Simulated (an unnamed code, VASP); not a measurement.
# CdS (Hawleyite) in two plane-wave programs

Aim: how closely do two programs agree when they are given the same cell, functional and k mesh? The cell is taken from a series of runs on this material, whose earlier steps may have relaxed, scaled, displaced or heated it; both programs get it as it stands.

Calculated with the unnamed code; plane waves, with VASP 6.6.1 beside it; PBE.

**1. Starting point**

The structure is cubic, space group F-43m (No. 216). Conventional cell: a = 5.872 Å, b = 5.872 Å, c = 5.872 Å, α = 90.00°, β = 90.00°, γ = 90.00°. Nearest to Cd lie 4 S at 2.54 Å. S has 4 Cd at 2.54 Å nearest. Farther neighbours and most contacts between anions are not listed.

**2. The unnamed code: single point, PBE**

The unnamed code runs on its default PAW (the set named soft_2) files.

A single point takes one fixed geometry, so differences don't come from the geometry; what else differs is listed under the comparison.

Input file input.yaml:

```yaml
crystal:
  lattice:
    - [0.0, 2.9358151324, 2.9358151324]
    - [2.9358151324, 0.0, 2.9358151324]
    - [2.9358151324, 2.9358151324, 0.0]
  atoms:
    - { symbol: Cd, position: [0.0, 0.0, 0.0] }
    - { symbol: S, position: [0.75, 0.75, 0.75] }
kpoints:
  mp_grid: { grid: [7, 7, 7] }
scf:
  occupations: { method: fixed }
hamiltonian:
  xc: pbe
  pseudopotentials: { kind: paw }
output:
  optics:
    e_range: [0, 14]
    de: 0.05
    sigma: 0.1
    nscf_kmesh: { grid: [8, 8, 8] }
    bands: { spectra_wanted_up_to: 14 }
```

Command:

```sh
dft run input.yaml --threads 4 --pin off --max-ram 8192MiB --backend cpu --events-out ev --progress --plain --runs-dir out
```

Numbers of over 12 decimals in the logs are rounded to 6 here.

What it wrote:

```text
Engine: dft, x86_64-unknown-linux-gnu
Pseudopotentials: kind: paw
Pseudopotential: Cd, paw, valence charge 20, recommended cutoff 420 eV (normal), Cd.paw
Pseudopotential: S, paw, valence charge 6, recommended cutoff 420 eV (normal), S.paw
Functional definition: PBE
  parameter kappa = 0.804
  parameter beta = 0.066725
  exchange = pbe_x(kappa = kappa, mu = beta*pi^2/3)
  correlation = pbe_c(beta = beta)
Crystal: 2 atoms, lattice volume = 50.608 Å³
Basis set: ecut = 420 eV, 965 PW (Γ)
Bands: 17, of which v1, the nominal top of the filled ones, is band 13 counted from 1 (12 counted from 0)
Symmetry: 24 space group operations
Space group: F-43m (ITA 216), of the structure as read, at distance tolerance 3.7e-5 Å
k-points: 20 of 343 (time reversal used)
Non-local potential: Cd, projectors of the file, l = 0: 3, l = 1: 2, l = 2: 2, l = 3: 1
Non-local potential: S, projectors of the file, l = 0: 2, l = 1: 2, l = 2: 2
PAW form: soft (Blöchl's): semilocal exchange-correlation on the pseudo side does not see the compensation charge
PAW one-centre angular grid: Cd, 590 points (default); XC on 64 Gauss nodes
PAW one-centre angular grid: S, 110 points (default); XC on 64 Gauss nodes
Initial density: superposition of atomic densities (neutral atoms: chi_scale 0, normalization atom), corrected by the library's trained network
Initial wavefunctions: pseudopotential atomic-orbital guess
Functional: x = pbe(κ = 0.804, μ = 0.219515), c = pbe(β = 0.066725)
SCF iter   1: F=—  HF=-9157.820319 eV  |F-HF|=—  |Δ(HF+E_count)|=         —  Δρ=5.78e-4  dr2=2.30e-4  ethr=1.77e-3  ⟨swp⟩=4.8  Hψ=1460  notcnv=0  defer=37
preconditioner: auto → none  [insulator: Δε(μ)=1.097 eV  Ē_g=12.289 eV  n_scr=14 (ndim 8)  ℏωp=22.1 eV  f_vac=0.136  ε∞_Penn≈4.2]
SCF iter   2: F=—  HF=-9157.820958 eV  |F-HF|=—  |Δ(HF+E_count)|=   6.38e-4  Δρ=3.23e-4  dr2=3.07e-5  ethr=8.84e-7  ⟨swp⟩=2.6  Hψ=824  notcnv=0  defer=37
SCF iter   3: F=—  HF=-9157.820964 eV  |F-HF|=—  |Δ(HF+E_count)|=   6.00e-6  Δρ=1.15e-4  dr2=2.97e-6  ethr=1.18e-7  ⟨swp⟩=2.0  Hψ=500  notcnv=0  defer=37
SCF iter   4: F=—  HF=-9157.821015 eV  |F-HF|=—  |Δ(HF+E_count)|=   5.08e-5  Δρ=3.29e-5  dr2=2.45e-7  ethr=1.14e-8  ⟨swp⟩=2.0  Hψ=520  notcnv=0  defer=2
SCF iter   5: F=—  HF=-9157.821017 eV  |F-HF|=—  |Δ(HF+E_count)|=   2.00e-6  Δρ=5.95e-6  dr2=2.36e-8  ethr=9.42e-10  ⟨swp⟩=2.0  Hψ=520  notcnv=0  defer=6
SCF iter   6: F=—  HF=-9157.821017 eV  |F-HF|=—  |Δ(HF+E_count)|=   5.51e-8  Δρ=2.61e-6  dr2=2.52e-9  ethr=9.09e-11  ⟨swp⟩=2.0  Hψ=520  notcnv=0  defer=11
SCF iter   7: F=—  HF=-9157.821017 eV  |F-HF|=—  |Δ(HF+E_count)|=   3.24e-9  Δρ=2.34e-7  dr2=2.44e-11  ethr=9.69e-12  ⟨swp⟩=2.1  Hψ=525  notcnv=0  defer=12
SCF iter   8: F=-9157.821017 eV  HF=-9157.821017 eV  |F-HF|=1.82e-12  |Δ(HF+E_count)|=  1.36e-10  Δρ=2.62e-8  dr2=2.55e-13  ethr=1.00e-12  ⟨swp⟩=5.0  Hψ=1140  notcnv=0
SCF 1 converged in 8 iterations: F = -9157.821017 eV  dr2 = 2.55e-13
  greatest PAW one-centre occupation: 1.000 electrons in one spin orbital (limit 2), on the Cd atom at site 0 (counted from 0), in its partial waves of l = 0
NSCF: frozen V_eff on 29 k-points
output.optics: what the bands over the 30 summed would add to eps1, eps2 and the energy-loss function is held between a lower and an upper bound (8 Lanczos steps). eps1, eps2 and their loss function (loss_summed_bands) are given on every row as the summed bands alone make them. Along an axis, on a row where the two bounds hold the loss function to about 1 % of the greater of itself and 0.5 % of |1/eps|, its cell (loss_completed) is given, with the completed eps1 and eps2 that it is formed of (a cell that is left empty reads nan in the table and null in the record). The two bounds hold it so along every axis on all 281 rows up to 14.000 eV. [rest of the remark cut]
SCF converged after 8 iterations
Free energy (F): -9157.821017 eV
Harris-Foulkes:  -9157.821017 eV  (|F-HF|=1.82e-12)
Internal energy: -9157.821017 eV  (E = F + TS)
E sigma→0 (E₀):  -9157.821017 eV
Fermi energy:    6.633712 eV
--- Per-component energies (eV) ---
  E_band       = -512.516172
  E_kinetic    = 611.523204
  E_local      = -4041.588496  (includes V_loc(G=0)·N_el)
  E_nonlocal   = 62.164724
  E_hartree    = 1854.825571
  E_xc         = -273.740271
  E_vxc        = -308.900814  (∫ρ·V_xc dr)
  E_paw        = -4683.820911  (= ΣΔE_a)
  E_vpaw       = -545.365958  (= ΣTr[D̂ρ^β])
  E_aug_tail   = 0.000016  (compensation charges beyond the density's cutoff)
  E_ewald      = -2687.184854
  E_smearing   = -0.000000  (= −TS)
  E_closure    = -0.000000  (closes the sum)
  Σ components = -9157.821017   (vs F -9157.821017, Δ=0.00e0)
--- Band table (eV; the first three rows and the last of 20) ---
  k-point 0: bands = [... 9 lower, -0.5650, 6.6337, 6.6337, 6.6337, 7.7361, 13.1631, 13.1631, 13.1631]
  k-point 1: bands = [... 9 lower, -0.5659, 5.4230, 6.4842, 6.4842, 8.7150, 12.8552, 13.4045, 13.4045]
  k-point 2: bands = [... 9 lower, -0.5566, 3.7976, 6.1739, 6.1739, 9.4873, 13.0310, 13.6904, 13.6904]
  k-point 19: bands = [... 9 lower, 0.0086, 2.8230, 4.2465, 4.9229, 11.5455, 12.1778, 13.9783, 15.0807]
```

Elapsed: 24 s, on 4 threads of AMD EPYC (Zen 3), shared host; peak memory 0.64 GiB.

**3. VASP: single point, PBE**

The same cell, functional and mesh now go to VASP, with its own data sets.

Lines of VASP's logs that name or quote its potential files are left out.

Input file INCAR:

```
SYSTEM = CdS
ALGO = Normal
EDIFF = 1E-6
ENCUT = 520
GGA = PE
ISIF = 2
ISMEAR = 0
LASPH = .True.
LCHARG = .False.
LREAL = .False.
LWAVE = .False.
NBANDS = 16
NELM = 60
PREC = Accurate
SIGMA = 0.01
```

Input file POSCAR:

```
CdS
1.0
    0.0000000000      2.9358151324      2.9358151324
    2.9358151324      0.0000000000      2.9358151324
    2.9358151324      2.9358151324      0.0000000000
Cd S
1 1
Direct
    0.0000000000      0.0000000000      0.0000000000
    0.7500000000      0.7500000000      0.7500000000
```

Input file KPOINTS:

```
k-points
0
Gamma
  7 7 7
  0 0 0
```

Potentials, in the order of the species: Cd and S (PBE family, release 64).

Command:

```sh
mpirun -np 1 vasp_std > vasp.out
```

What it wrote:

```text
[banner, memory and clock lines left out]
POSCAR found type information on POSCAR CdS
 POSCAR found :  2 types and       2 ions
 LDA part: xc-table for (Slater+PW92), standard interpolation
 POSCAR, INCAR and KPOINTS ok, starting setup
 FFT: planning ... GRIDC
 FFT: planning ... GRID_SOFT
 FFT: planning ... GRID
 WAVECAR not read
 entering main loop
N       E                     dE             d eps       ncg     rms          rms(c)
DAV:   1     0.113459478377E+03    0.11346E+03   -0.90884E+03   640   0.103E+03
DAV:   2    -0.223688984914E+01   -0.11570E+03   -0.10913E+03   792   0.257E+02
DAV:   3    -0.665772967884E+01   -0.44208E+01   -0.44143E+01   792   0.525E+01
DAV:   4    -0.668400942224E+01   -0.26280E-01   -0.26278E-01   808   0.401E+00
DAV:   5    -0.668436551278E+01   -0.35609E-03   -0.35609E-03   824   0.439E-01    0.778E+00
DAV:   6    -0.615508805447E+01    0.52928E+00   -0.84631E-01   968   0.114E+01    0.629E+00
DAV:   7    -0.613626160114E+01    0.18826E-01   -0.19093E-01   808   0.300E+00    0.309E+00
DAV:   8    -0.613655265489E+01   -0.29105E-03   -0.17134E-02   744   0.164E+00    0.293E-01
DAV:   9    -0.613650159698E+01    0.51058E-04   -0.18855E-03   792   0.633E-01    0.605E-02
DAV:  10    -0.613663754711E+01   -0.13595E-03   -0.23456E-04   784   0.147E-01    0.689E-02
DAV:  11    -0.613672202129E+01   -0.84474E-04   -0.14031E-04   784   0.901E-02    0.264E-02
DAV:  12    -0.613671478077E+01    0.72405E-05   -0.22145E-05   824   0.605E-02    0.962E-03
DAV:  13    -0.613671593626E+01   -0.11555E-05   -0.33693E-06   752   0.107E-02    0.732E-03
DAV:  14    -0.613671573291E+01    0.20335E-06   -0.26741E-07   704   0.336E-03
   1 F= -.61367157E+01 E0= -.61367157E+01  d E =-.557867E-30
```

Parts of OUTCAR (step 3):

```text
 ion  position               nearest neighbor table
   1  0.000  0.000  0.000-   2 2.54   2 2.54   2 2.54   2 2.54
   2  0.750  0.750  0.750-   1 2.54   1 2.54   1 2.54   1 2.54

----------------------------------------------------------------------------------------

  volume of cell :      50.6076

  direct lattice vectors                    reciprocal lattice vectors
     0.000000000  2.935815132  2.935815132    -0.170310451  0.170310451  0.170310451
     2.935815132  0.000000000  2.935815132     0.170310451 -0.170310451  0.170310451
     2.935815132  2.935815132  0.000000000     0.170310451  0.170310451 -0.170310451

 Following reciprocal coordinates:
            Coordinates               Weight
  0.000000  0.000000  0.000000      1.000000
  0.142857  0.000000  0.000000      8.000000
  0.285714  0.000000  0.000000      8.000000
  0.428571  0.000000  0.000000      8.000000
  0.142857  0.142857  0.000000      6.000000
  0.285714  0.142857  0.000000     24.000000
  0.428571  0.142857  0.000000     24.000000
 -0.428571  0.142857  0.000000     24.000000
 -0.285714  0.142857  0.000000     24.000000
 -0.142857  0.142857  0.000000     12.000000
  0.285714  0.285714  0.000000      6.000000
  0.428571  0.285714  0.000000     24.000000
 -0.428571  0.285714  0.000000     24.000000
 -0.285714  0.285714  0.000000     12.000000
  0.428571  0.428571  0.000000      6.000000
 -0.428571  0.428571  0.000000     12.000000
  0.428571  0.285714  0.142857     24.000000
 -0.428571  0.285714  0.142857     48.000000
 -0.428571  0.428571  0.142857     24.000000
 -0.285714  0.428571  0.142857     24.000000
   k-points           NKPTS =     20   k-points in BZ     NKDIM =     20   number of bands    NBANDS=     16
   number of dos      NEDOS =    301   number of ions     NIONS =      2
   total plane-waves  NPLWV =  32768
   dimension x,y,z NGX =    32 NGY =   32 NGZ =   32
   dimension x,y,z NGXF=    64 NGYF=   64 NGZF=   64
   ions per type =               1   1
   NGX,Y,Z   is equivalent  to a cutoff of  12.81, 12.81, 12.81 a.u.
[...]
7      -2.9816      2.00000
      8      -0.2619      2.00000
      9       0.2751      2.00000
     10       4.8519      0.00000
     11       7.3844      0.00000
     12       8.5651      0.00000
     13       8.7548      0.00000
     14      12.5355      0.00000
     15      12.9748      0.00000
     16      13.6199      0.00000

 k-point     9 :      -0.2857    0.1429    0.0000
  band No.  band energies     occupation
      1     -10.7582      2.00000
      2      -6.3946      2.00000
      3      -6.3888      2.00000
      4      -6.0878      2.00000
      5      -6.0662      2.00000
      6      -5.9398      2.00000
      7      -2.1512      2.00000
      8      -0.1928      2.00000
      9       0.5874      2.00000
     10       4.7727      0.00000
     11       7.5567      0.00000
     12       7.9255      0.00000
     13       8.4617      0.00000
     14      11.4139      0.00000
     15      13.1440      0.00000
     16      13.6722      0.00000

 k-point    10 :      -0.1429    0.1429    0.0000
  band No.  band energies     occupation
      1     -10.9181      2.00000
      2      -6.4528      2.00000
      3      -6.4303      2.00000
      4      -6.3252      2.00000
      5      -6.0747      2.00000
      6      -6.0373      2.00000
      7      -0.9089      2.00000
      8       0.3165      2.00000
      9       0.9177      2.00000
     10       4.0942      0.00000
     11       7.1480      0.00000
     12       8.1641      0.00000
     13       8.1683      0.00000
     14      11.0684      0.00000
     15      12.1578      0.00000
     16      14.2391      0.00000

 k-point    11 :       0.2857    0.2857    0.0000
  band No.  band energies     occupation
      1     -10.7737      2.00000
      2      -6.3235      2.00000
      3      -6.3235      2.00000
      4      -6.3096      2.00000
      5      -6.0385      2.00000
      6      -6.0085      2.00000
      7      -1.4785      2.00000
      8      -0.0300      2.00000
      9      -0.0300      2.00000
     10       4.9218      0.00000
     11       5.7560      0.00000
     12       9.4437      0.00000
     13       9.6623      0.00000
     14       9.6623      0.00000
     15      13.0839      0.00000
     16      16.0946      0.00000

------------------------ aborting loop because EDIFF is reached ----------------------------------------

  FORCE on cell =-STRESS in cart. coord.  units (eV):
  Direction    XX          YY          ZZ          XY          YZ          ZX
  --------------------------------------------------------------------------------------
  augment    14.98886    14.98886    14.98886    -0.00001    -0.00001    -0.00001
  -------------------------------------------------------------------------------------
  Total        0.6077311      0.6077311      0.6077311      0.0000000      0.0000000      0.0000000
  in kB       19.2400396     19.2400396     19.2400396      0.0000000      0.0000000      0.0000000
  external PRESSURE =      19.2400396 kB  Pullay stress =       0.0000000 kB

 VOLUME and BASIS-vectors are now :
 -----------------------------------------------------------------------------
  energy-cutoff  :      520.00
  volume of cell :       50.61
      direct lattice vectors                 reciprocal lattice vectors
     0.000000000  2.935815132  2.935815132    -0.170310451  0.170310451  0.170310451
     2.935815132  0.000000000  2.935815132     0.170310451 -0.170310451  0.170310451
     2.935815132  2.935815132  0.000000000     0.170310451  0.170310451 -0.170310451

 POSITION                                       TOTAL-FORCE (eV/Angst)
 -----------------------------------------------------------------------------------
      0.00000      0.00000      0.00000         0.000000      0.000000      0.000000
      4.40372      4.40372      4.40372        -0.000000     -0.000000     -0.000000
 -----------------------------------------------------------------------------------
    total drift:                                0.000000      0.000000      0.000000

  FREE ENERGIE OF THE ION-ELECTRON SYSTEM (eV)
  ---------------------------------------------------
  free  energy   TOTEN  =        -6.1367157329 eV

  energy  without entropy=       -6.1367157329  energy(sigma->0) =       -6.13671573

[... 9 further parts left out ...]
```

The run ends at a pressure of 1.92 GPa.

**4. Comparison**

Known differences besides the potentials themselves: fixed occupations in the unnamed code, narrow Gaussian smearing in VASP; the data sets hold 26 valence electrons in the unnamed code (on its default PAW (the set named soft_2) files) and 18 in VASP; the cutoff is 420 eV in the unnamed code and 520 eV in VASP. Total energies have different zeros and are not compared.

The two programs side by side:

| quantity | unnamed code | VASP | difference |
| --- | --- | --- | --- |
| gap on the k mesh (eV) | 1.102 | 1.106 | -0.003 |

A gap on the mesh is an upper bound, since the band edges may lie between its points.

**5. Results**

| Property | Result |
| --- | --- |
| difference in gap on the k mesh (single point, PBE) | -0.0034 eV |

In words: The difference in gap on the k mesh is -0.0034 eV (single point, PBE), within the 0.08 eV picked in this series as the mark of a large difference. The data sets hold unlike numbers of valence electrons (26 in the unnamed code and 18 in VASP), so part of the differences may come from the potentials. How closely two codes agree says nothing of how well the functional describes the real material.

[Lines on the potential files, build, host, timing and source positions are cut from VASP's logs without a mark.]

[Logs are printed without paths, hosts, clocks, repeated set-up lines and the standing remarks that a program may print on its own settings, such as how far it seeks lower states.]

[Hosts, paths, dates, database ids (printed as entryN), source tags and the programs' standing remarks are cut or masked in the printed files.]

[VASP runs that did not converge can be left out without a line of their own.]
